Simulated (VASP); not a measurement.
# CdAg (P4/mmm) in VASP: notebook

The runs below take CdAg through single point, with PBEsol.

Program: VASP 6.6.1. These are calculated values, not measurements. Logs are shortened: lines on timing, memory, paths and dates and some standing lists are left out, and cuts for length are marked.

### 1 The cell of the first run

The structure is tetragonal, space group P4/mmm (No. 123). The conventional cell has a = 3.330 Å, b = 3.330 Å, c = 3.263 Å, α = 90.00°, β = 90.00°, γ = 90.00°. Cd (site symmetry 4/mmm) has 8 Ag at 2.86 Å and 6 Cd at 3.26 to 3.33 Å within 3.8 Å. Ag (site symmetry 4/mmm) has 8 Cd at 2.86 Å and 6 Ag at 3.26 to 3.33 Å within 3.8 Å.

### 2 Single point, PBEsol (strain -0.0200 x Voigt [0, 0, 1, 0, 0, 0])

INCAR

```
PREC = Accurate ; ENCUT = 520
EDIFF = 1E-7 ; ISMEAR = 0
SIGMA = 0.15 ; LREAL = F
LASPH = T ; NELM = 60
ALGO = Fast ; ISIF = 2
LWAVE = F ; LCHARG = T
GGA = PS ; LELF = T
LVHAR = T ; NBANDS = 18
```

KPOINTS

```
regular mesh
0
Gamma
  14 14 14
```

POSCAR

```
CdAg
1.0
    3.3300000000      0.0000000000      0.0000000000
    0.0000000000      3.3300000000      0.0000000000
    0.0000000000      0.0000000000      3.2634000000
Cd Ag
1 1
Direct
    0.5000000000      0.5000000000      0.5000000000
    0.0000000000      0.0000000000      0.0000000000
```

Potentials or basis: VASP PAW PBE potentials, release 64 (Cd, Ag).

Run with:

```
$ cat potpaw_PBE.64/Cd/POTCAR potpaw_PBE.64/Ag/POTCAR > POTCAR
$ mpirun -np 1 vasp_std > vasp.out
```

OUTCAR:

```text
PREC = Accurate
   ENCUT = 520
   EDIFF = 1E-7
   ISMEAR = 0
   LREAL = F
   LASPH = T
   NELM = 60
   ISIF = 2
   GGA = PS

 ion  position               nearest neighbor table
   1  0.500  0.500  0.500-   2 2.86   2 2.86   2 2.86   2 2.86   2 2.86   2 2.86   2 2.86   2 2.86

   2  0.000  0.000  0.000-   1 2.86   1 2.86   1 2.86   1 2.86   1 2.86   1 2.86   1 2.86   1 2.86

  LATTYP: Found a simple tetragonal cell.
 ALAT       =     3.3300000000
 C/A-ratio  =     0.9800000000

  Lattice vectors:

 A1 = (   3.3300000000,   0.0000000000,   0.0000000000)
 A2 = (   0.0000000000,   3.3300000000,   0.0000000000)
 A3 = (   0.0000000000,   0.0000000000,   3.2634000000)

Analysis of symmetry for initial positions (statically):
=====================================================================
 Subroutine PRICEL returns:
 Original cell was already a primitive cell.

 Routine SETGRP: Setting up the symmetry group for a
 simple tetragonal supercell.

 Subroutine GETGRP returns: Found 16 space group operations
 (whereof 16 operations were pure point group operations)
 out of a pool of 16 trial point group operations.

The static configuration has the point symmetry D_4h.

Analysis of symmetry for dynamics (positions and initial velocities):
=====================================================================
 Subroutine PRICEL returns:
 Original cell was already a primitive cell.

 Routine SETGRP: Setting up the symmetry group for a
 simple tetragonal supercell.

 Subroutine GETGRP returns: Found 16 space group operations
 (whereof 16 operations were pure point group operations)
 out of a pool of 16 trial point group operations.

The dynamic configuration has the point symmetry D_4h.

 Subroutine INISYM returns: Found 16 space group operations
 (whereof 16 operations are pure point group operations),
 and found     1 'primitive' translations

----------------------------------------------------------------------------------------

                                     Primitive cell

  volume of cell :      36.1875

  direct lattice vectors                    reciprocal lattice vectors
     3.330000000  0.000000000  0.000000000     0.300300300  0.000000000  0.000000000
     0.000000000  3.330000000  0.000000000     0.000000000  0.300300300  0.000000000
     0.000000000  0.000000000  3.263400000     0.000000000  0.000000000  0.306428878

  length of vectors
     3.330000000  3.330000000  3.263400000     0.300300300  0.300300300  0.306428878

  position of ions in fractional coordinates (direct lattice)
     0.500000000  0.500000000  0.500000000
     0.000000000  0.000000000  0.000000000

  ion indices of the primitive-cell ions
   primitive index   ion index
                 1           1
                 2           2

----------------------------------------------------------------------------------------

 KPOINTS: regular mesh

Automatic generation of k-mesh.
 Grid dimensions read from file:
 generate k-points for:   14   14   14

 Generating k-lattice:

  Cartesian coordinates                     Fractional coordinates (reciprocal lattice)
     0.021450021  0.000000000  0.000000000     0.071428571  0.000000000  0.000000000
     0.000000000  0.021450021  0.000000000     0.000000000  0.071428571  0.000000000
     0.000000000  0.000000000  0.021887777     0.000000000  0.000000000  0.071428571

  Length of vectors
     0.021450021  0.021450021  0.021887777

  Shift w.r.t. Gamma in fractional coordinates (k-lattice)
     0.000000000  0.000000000  0.000000000

 Subroutine IBZKPT returns following result:
 ===========================================

 Found    288 irreducible k-points:

 Following reciprocal coordinates:
            Coordinates               Weight
  0.000000  0.000000  0.000000      1.000000
  0.071429  0.000000  0.000000      4.000000
  0.142857  0.000000  0.000000      4.000000
  0.214286  0.000000  0.000000      4.000000
  0.285714  0.000000  0.000000      4.000000
  0.357143  0.000000  0.000000      4.000000
[... 16 lines left out ...]
  0.285714  0.214286  0.000000      8.000000
  0.357143  0.214286  0.000000      8.000000
 [... further k-points ...]
   k-points           NKPTS =    288   k-points in BZ     NKDIM =    288   number of bands    NBANDS=     18
   number of dos      NEDOS =    301   number of ions     NIONS =      2
   total plane-waves  NPLWV =  18816
   dimension x,y,z NGX =    28 NGY =   28 NGZ =   24
   dimension x,y,z NGXF=    56 NGYF=   56 NGZF=   48
   ions per type =               1   1
   NGX,Y,Z   is equivalent  to a cutoff of  13.98, 13.98, 12.23 a.u.
   NGXF,Y,Z  is equivalent  to a cutoff of  27.96, 27.96, 24.45 a.u.
 SYSTEM =  unknown system
   PREC   = accura    normal or accurate (medium, high low for compatibility)
   ISTART =      0    job   : 0-new  1-cont  2-samecut
   ICHARG =      2    charge: 1-file 2-atom 10-const
   ISPIN  =      1    spin polarized calculation?
   LNONCOLLINEAR =      F non collinear calculations
   LSORBIT =      F    spin-orbit coupling
   LASPH  =      T    aspherical Exc in radial PAW
   ENCUT  =  520.0 eV  38.22 Ry    6.18 a.u.   6.19  6.19  6.07*2*pi/ulx,y,z
   NELM   =     60;   NELMIN=  2; NELMDL= -5     # of ELM steps
   EDIFF  = 0.1E-06   stopping-criterion for ELM
   LREAL  =      F    real-space projection
   EDIFFG = 0.1E-05   stopping-criterion for IOM
   NSW    =      0    number of steps for IOM
   IBRION =     -1    ionic relax: 0-MD 1-quasi-New 2-CG
   NFREE  =      0    steps in history (QN), initial steepest desc. (CG)
   ISIF   =      2    stress and relaxation
   ISYM   =      2    0-nonsym 1-usesym 2-fastsym
   POTIM  = 0.5000    time-step for ionic-motion
   TEBEG  =    0.0;   TEEND  =   0.0 temperature during run
   PSTRESS=    0.0 pullay stress
   NELECT =      23.0000    total number of electrons
   NUPDOWN=      -1.0000    fix difference up-down
   EMIN   =  10.00;   EMAX   =-10.00  energy-range for DOS
   EFERMI =   0.00;   METHOD = LEGACY
   ISMEAR =     0;   SIGMA  =   0.15  broadening in eV -4-tet -1-fermi 0-gaus
   EFERMI_NEDOS =   21; number of points for ismear=-14 and -15
   IALGO  =     68    algorithm
   IMIX   =      4    mixing-type and parameters
     AMIX     =   0.40;   BMIX     =  1.00
     AMIX_MAG =   1.60;   BMIX_MAG =  1.00
  volume/ion in A,a.u.               =      18.09       122.10
  Fermi-wavevector in a.u.,A,eV,Ry     =   1.407552  2.659888 26.955907  1.981203
  Thomas-Fermi vector in A             =   2.529800
   LORBIT       =      0    0 simple, 1 ext, 2 COOP (PROOUT), +10 PAW based schemes
   GGA     = PS    functional components
   LHFCALC =     F    Hartree Fock is set to
   AEXX    =    0.0000 exact exchange contribution
   IVDW    =     0    specifies the selected vdW correction
   LEPSILON=     F    determine dielectric tensor
   LRPA    =     F    only Hartree local field effects (RPA)
 non-spin polarized calculation
 RMM-DIIS sequential band-by-band and
 Gauss-broadening in eV      SIGMA  =   0.15
  energy-cutoff  :      520.00
  volume of cell :       36.19
 maximum number of plane-waves:      1000
 NGX is ok and might be reduce to    28
   NGX = 13   NGY = 13   NGZ = 13

 number of electron      22.9999993 magnetization

 Free energy of the ion-electron system (eV)
  ---------------------------------------------------
  ext. energy  EPLUGINS =         0.00000000
  ---------------------------------------------------
  free energy    TOTEN  =        -4.65656545 eV

  energy without entropy =       -4.65140825  energy(sigma->0) =       -4.65398685

 E-fermi :   5.8924     XC(G=0): -12.1406

 val. band max:        5.8847179854   @ k =   0.4286   0.3571   0.2143
 cond. band min:       5.8941949611   @ k =   0.2857   0.0714   0.3571
 fundamental gap:      0.0094769757
 Fermi energy:         5.8924355984

 k-point     1 :       0.0000    0.0000    0.0000
  band No.  band energies     occupation
      1      -3.5958      2.00000
      2      -3.5745      2.00000
      3      -3.1127      2.00000
      4      -2.8565      2.00000
      5      -2.8185      2.00000
      6      -2.8185      2.00000
[... 10 lines left out ...]
     17      17.0810      0.00000
     18      22.7575      0.00000

 k-point     2 :       0.0714    0.0000    0.0000
  band No.  band energies     occupation
      1      -3.5824      2.00000
      2      -3.5495      2.00000
      3      -3.0327      2.00000
      4      -2.8623      2.00000
      5      -2.8245      2.00000
      6      -2.8122      2.00000
[... 10 lines left out ...]
     17      17.2138      0.00000
     18      22.4425      0.00000

 k-point     3 :       0.1429    0.0000    0.0000
  band No.  band energies     occupation
      1      -3.5487      2.00000
      2      -3.4784      2.00000
      3      -2.8785      2.00000
      4      -2.8411      2.00000
      5      -2.7945      2.00000
      6      -2.7907      2.00000
[... 10 lines left out ...]
     17      18.6521      0.00000
     18      21.7223      0.00000

 k-point     4 :       0.2143    0.0000    0.0000
  band No.  band energies     occupation
      1      -3.5005      2.00000
      2      -3.3783      2.00000
      3      -2.9017      2.00000
      4      -2.8651      2.00000
      5      -2.7686      2.00000
      6      -2.3896      2.00000
[... 375 lines left out ...]
      4      -2.9378      2.00000
      5      -2.7928      2.00000
      6      -1.6209      2.00000
[... 10 lines left out ...]
     17      20.5422      0.00000
     18      20.8869      0.00000

 k-point    23 :       0.2857    0.2143    0.0000
  band No.  band energies     occupation
      1      -3.3790      2.00000
      2      -3.1764      2.00000
      3      -3.0519      2.00000
      4      -2.9699      2.00000
      5      -2.8176      2.00000
      6      -1.1208      2.00000
[... 10 lines left out ...]
     17      20.1608      0.00000
     18      21.1963      0.00000

 k-point    24 :       0.3571    0.2143    0.0000
  band No.  band energies     occupation
      1      -3.3490      2.00000
      2      -3.2317      2.00000
      3      -2.9947      2.00000
      4      -2.9469      2.00000
      5      -2.8448      2.00000
      6      -0.5815      2.00000
[... 10 lines left out ...]
     17      19.4552      0.00000
     18      19.9387      0.00000

 [... further k-points ...]
[... 5 lines left out ...]
  --------------------------------------------------------------------------------------
  -------------------------------------------------------------------------------------
  Total        0.0754805      0.0754805      0.1379961      0.0000000      0.0000000      0.0000000
  in kB        3.3418474      3.3418474      6.1096836      0.0000000      0.0000000      0.0000000
  external PRESSURE =       4.2644595 kB  Pullay stress =       0.0000000 kB

 VOLUME and BASIS-vectors are now :
 -----------------------------------------------------------------------------
  energy-cutoff  :      520.00
  volume of cell :       36.19
      direct lattice vectors                 reciprocal lattice vectors
     3.330000000  0.000000000  0.000000000     0.300300300  0.000000000  0.000000000
     0.000000000  3.330000000  0.000000000     0.000000000  0.300300300  0.000000000
     0.000000000  0.000000000  3.263400000     0.000000000  0.000000000  0.306428878

 POSITION                                       TOTAL-FORCE (eV/Angst)
 -----------------------------------------------------------------------------------
      1.66500      1.66500      1.63170         0.000000      0.000000      0.000000
      0.00000      0.00000      0.00000         0.000000      0.000000      0.000000
 -----------------------------------------------------------------------------------
    total drift:                                0.000000      0.000000      0.000000

  FREE ENERGIE OF THE ION-ELECTRON SYSTEM (eV)
  ---------------------------------------------------
  free  energy   TOTEN  =        -4.6565654466 eV

  energy  without entropy=       -4.6514082466  energy(sigma->0) =       -4.65398685
```

It took 3.7 min on 1 thread of Intel Xeon 8259CL, shared host; peak memory 0.31 GiB.

What came out:

```yaml
Free_energy: -4.6566 eV
Pressure: 0.4 GPa
Band_gap_on_the_k_mesh: zero (an odd number of electrons rules out a gap without spin polarisation)
```

Stress tensor (GPa, compression positive):
```
0.33 0.00 0.00
0.00 0.33 0.00
0.00 0.00 0.61
```

Levels at points of the mesh, in eV from the Fermi level:
| k point | band 8 | band 9 | band 10 | band 11 | band 12 | band 13 | band 14 | band 15 | band 16 | band 17 |
| --- | --- | --- | --- | --- | --- | --- | --- | --- | --- | --- |
| (0.00, 0.00, 0.00) | -5.24 | -4.36 | -4.34 | -4.34 | 4.85 | 4.85 | 5.43 | 9.75 | 10.77 | 11.19 |
| (0.50, 0.00, 0.00) | -5.07 | -5.00 | -4.86 | -4.52 | -2.97 | 10.24 | 10.59 | 10.76 | 11.15 | 11.31 |
| (0.50, 0.50, 0.00) | -4.43 | -4.43 | -4.13 | -1.63 | -1.63 | 1.36 | 1.78 | 11.70 | 12.15 | 12.15 |
| (0.00, 0.00, 0.50) | -5.08 | -5.08 | -4.66 | -4.55 | -2.78 | 10.43 | 10.43 | 10.76 | 10.76 | 11.40 |
| (0.50, 0.00, 0.50) | -4.46 | -4.44 | -4.08 | -1.54 | -1.50 | 1.54 | 1.99 | 11.26 | 11.78 | 11.80 |
| (0.50, 0.50, 0.50) | -5.87 | -4.10 | -4.04 | 2.45 | 4.11 | 4.20 | 4.20 | 4.23 | 4.41 | 4.41 |

Caveat: the cell differs from its parent crystal (strain -0.0200 x Voigt [0, 0, 1, 0, 0, 0]); the PAW data sets were made with another functional, which shifts forces and pressure a little.

### 3 Single point, PBEsol (strain -0.0150 x Voigt [0, 0, 1, 0, 0, 0])

INCAR

```
SYSTEM = CdAg
  PREC = Accurate
  ENCUT = 520
  EDIFF = 1E-6
  ISMEAR = 0
  SIGMA = 0.15
  LREAL = .FALSE.
  LASPH = .TRUE.
  NELM = 100
  ALGO = Fast
  ISIF = 2
  LWAVE = .FALSE.
  LCHARG = .TRUE.
  GGA = PS
  LELF = .TRUE.
  LVHAR = .TRUE.
  NBANDS = 18
```

KPOINTS

```
Automatic mesh
0
G
  14 14 14
  0 0 0
```

Changes to POSCAR since step 2:

```diff
@@ -4,3 +4,3 @@
     0.0000000000      3.3300000000      0.0000000000
-    0.0000000000      0.0000000000      3.2634000000
+    0.0000000000      0.0000000000      3.2800500000
 Cd Ag
```

Potentials or basis: VASP PAW PBE potentials, release 64 (Cd, Ag).

Run with:

```
$ cat potpaw_PBE.64/Cd/POTCAR potpaw_PBE.64/Ag/POTCAR > POTCAR
$ mpirun -np 1 vasp_std > vasp.out
```

Run time: 3.5 min. Hardware: 1 thread of Intel Xeon 8259CL, shared host; peak memory 0.31 GiB.

The run converged. Its results:

```
Free energy            : -4.6570 eV
Pressure               : -0.1 GPa
Band gap on the k mesh : zero (an odd number of electrons rules out a gap without spin polarisation)
```

Stress tensor (GPa, compression positive):
```
-0.12  0.00  0.00
 0.00 -0.12  0.00
 0.00  0.00  0.09
```

Levels at points of the mesh, in eV from the Fermi level:
```csv
k point,band 9,band 10,band 11,band 12,band 13,band 14,band 15,band 16
"(0.00, 0.00, 0.00)",-4.35,-4.33,-4.33,4.89,4.89,5.32,9.72,10.77
"(0.50, 0.00, 0.00)",-4.99,-4.83,-4.51,-2.95,10.25,10.62,10.64,11.03
"(0.50, 0.50, 0.00)",-4.42,-4.11,-1.59,-1.59,1.36,1.80,11.59,12.07
"(0.00, 0.00, 0.50)",-5.05,-4.68,-4.54,-2.81,10.39,10.39,10.74,10.74
"(0.50, 0.00, 0.50)",-4.43,-4.08,-1.52,-1.49,1.50,1.95,11.26,11.79
"(0.50, 0.50, 0.50)",-4.08,-4.04,2.42,4.12,4.18,4.18,4.24,4.37
```

Caveat: the cell differs from its parent crystal (strain -0.0150 x Voigt [0, 0, 1, 0, 0, 0]); the PAW data sets were made with another functional, which shifts forces and pressure a little.

### 4 Single point, PBEsol (strain -0.0100 x Voigt [0, 0, 1, 0, 0, 0])

INCAR

```
SYSTEM = CdAg
ALGO = Fast ; EDIFF = 1E-7
ENCUT = 520 ; GGA = PS
ISIF = 2 ; ISMEAR = 0
LASPH = .TRUE. ; LCHARG = .FALSE.
LREAL = .FALSE. ; LWAVE = .FALSE.
NBANDS = 18 ; NELM = 60
PREC = Accurate ; SIGMA = 0.15
```

KPOINTS

```
k-points
0
G
  14 14 14
  0 0 0
```

Changes to POSCAR since step 3:

```diff
@@ -4,3 +4,3 @@
     0.0000000000      3.3300000000      0.0000000000
-    0.0000000000      0.0000000000      3.2800500000
+    0.0000000000      0.0000000000      3.2967000000
 Cd Ag
```

Run with:

```
$ cat potpaw_PBE.64/Cd/POTCAR potpaw_PBE.64/Ag/POTCAR > POTCAR
$ mpirun -np 1 vasp_std > vasp.out
```

Wall time 4.7 min (1 thread of Intel Xeon 8259CL, shared host); peak memory 0.32 GiB.

It converged, with:

```
Free energy            : -4.6568 eV
Pressure               : -0.6 GPa
Band gap on the k mesh : zero (an odd number of electrons rules out a gap without spin polarisation)
```

Stress tensor (GPa, compression positive):
```
-0.60  0.00  0.00
 0.00 -0.60  0.00
 0.00  0.00 -0.48
```

Levels at points of the mesh, in eV from the Fermi level:
```tsv
k point	band 8	band 9	band 10	band 11	band 12	band 13	band 14	band 15	band 16	band 17
(0.00, 0.00, 0.00)	-5.22	-4.34	-4.33	-4.33	4.92	4.92	5.21	9.68	10.78	10.97
(0.50, 0.00, 0.00)	-5.02	-4.99	-4.80	-4.50	-2.93	10.27	10.53	10.64	10.91	11.34
(0.50, 0.50, 0.00)	-4.42	-4.42	-4.10	-1.56	-1.56	1.37	1.81	11.47	11.98	11.98
(0.00, 0.00, 0.50)	-5.03	-5.03	-4.70	-4.52	-2.83	10.36	10.36	10.72	10.72	11.39
(0.50, 0.00, 0.50)	-4.43	-4.42	-4.07	-1.51	-1.49	1.46	1.91	11.25	11.80	11.81
(0.50, 0.50, 0.50)	-5.83	-4.07	-4.04	2.40	4.12	4.16	4.16	4.25	4.34	4.34
```

Caveat: the cell differs from its parent crystal (strain -0.0100 x Voigt [0, 0, 1, 0, 0, 0]); the PAW data sets were made with another functional, which shifts forces and pressure a little.

[end of part 1 of 2]

The gap in the log of VASP goes by the Fermi energy; the results here count the filled bands.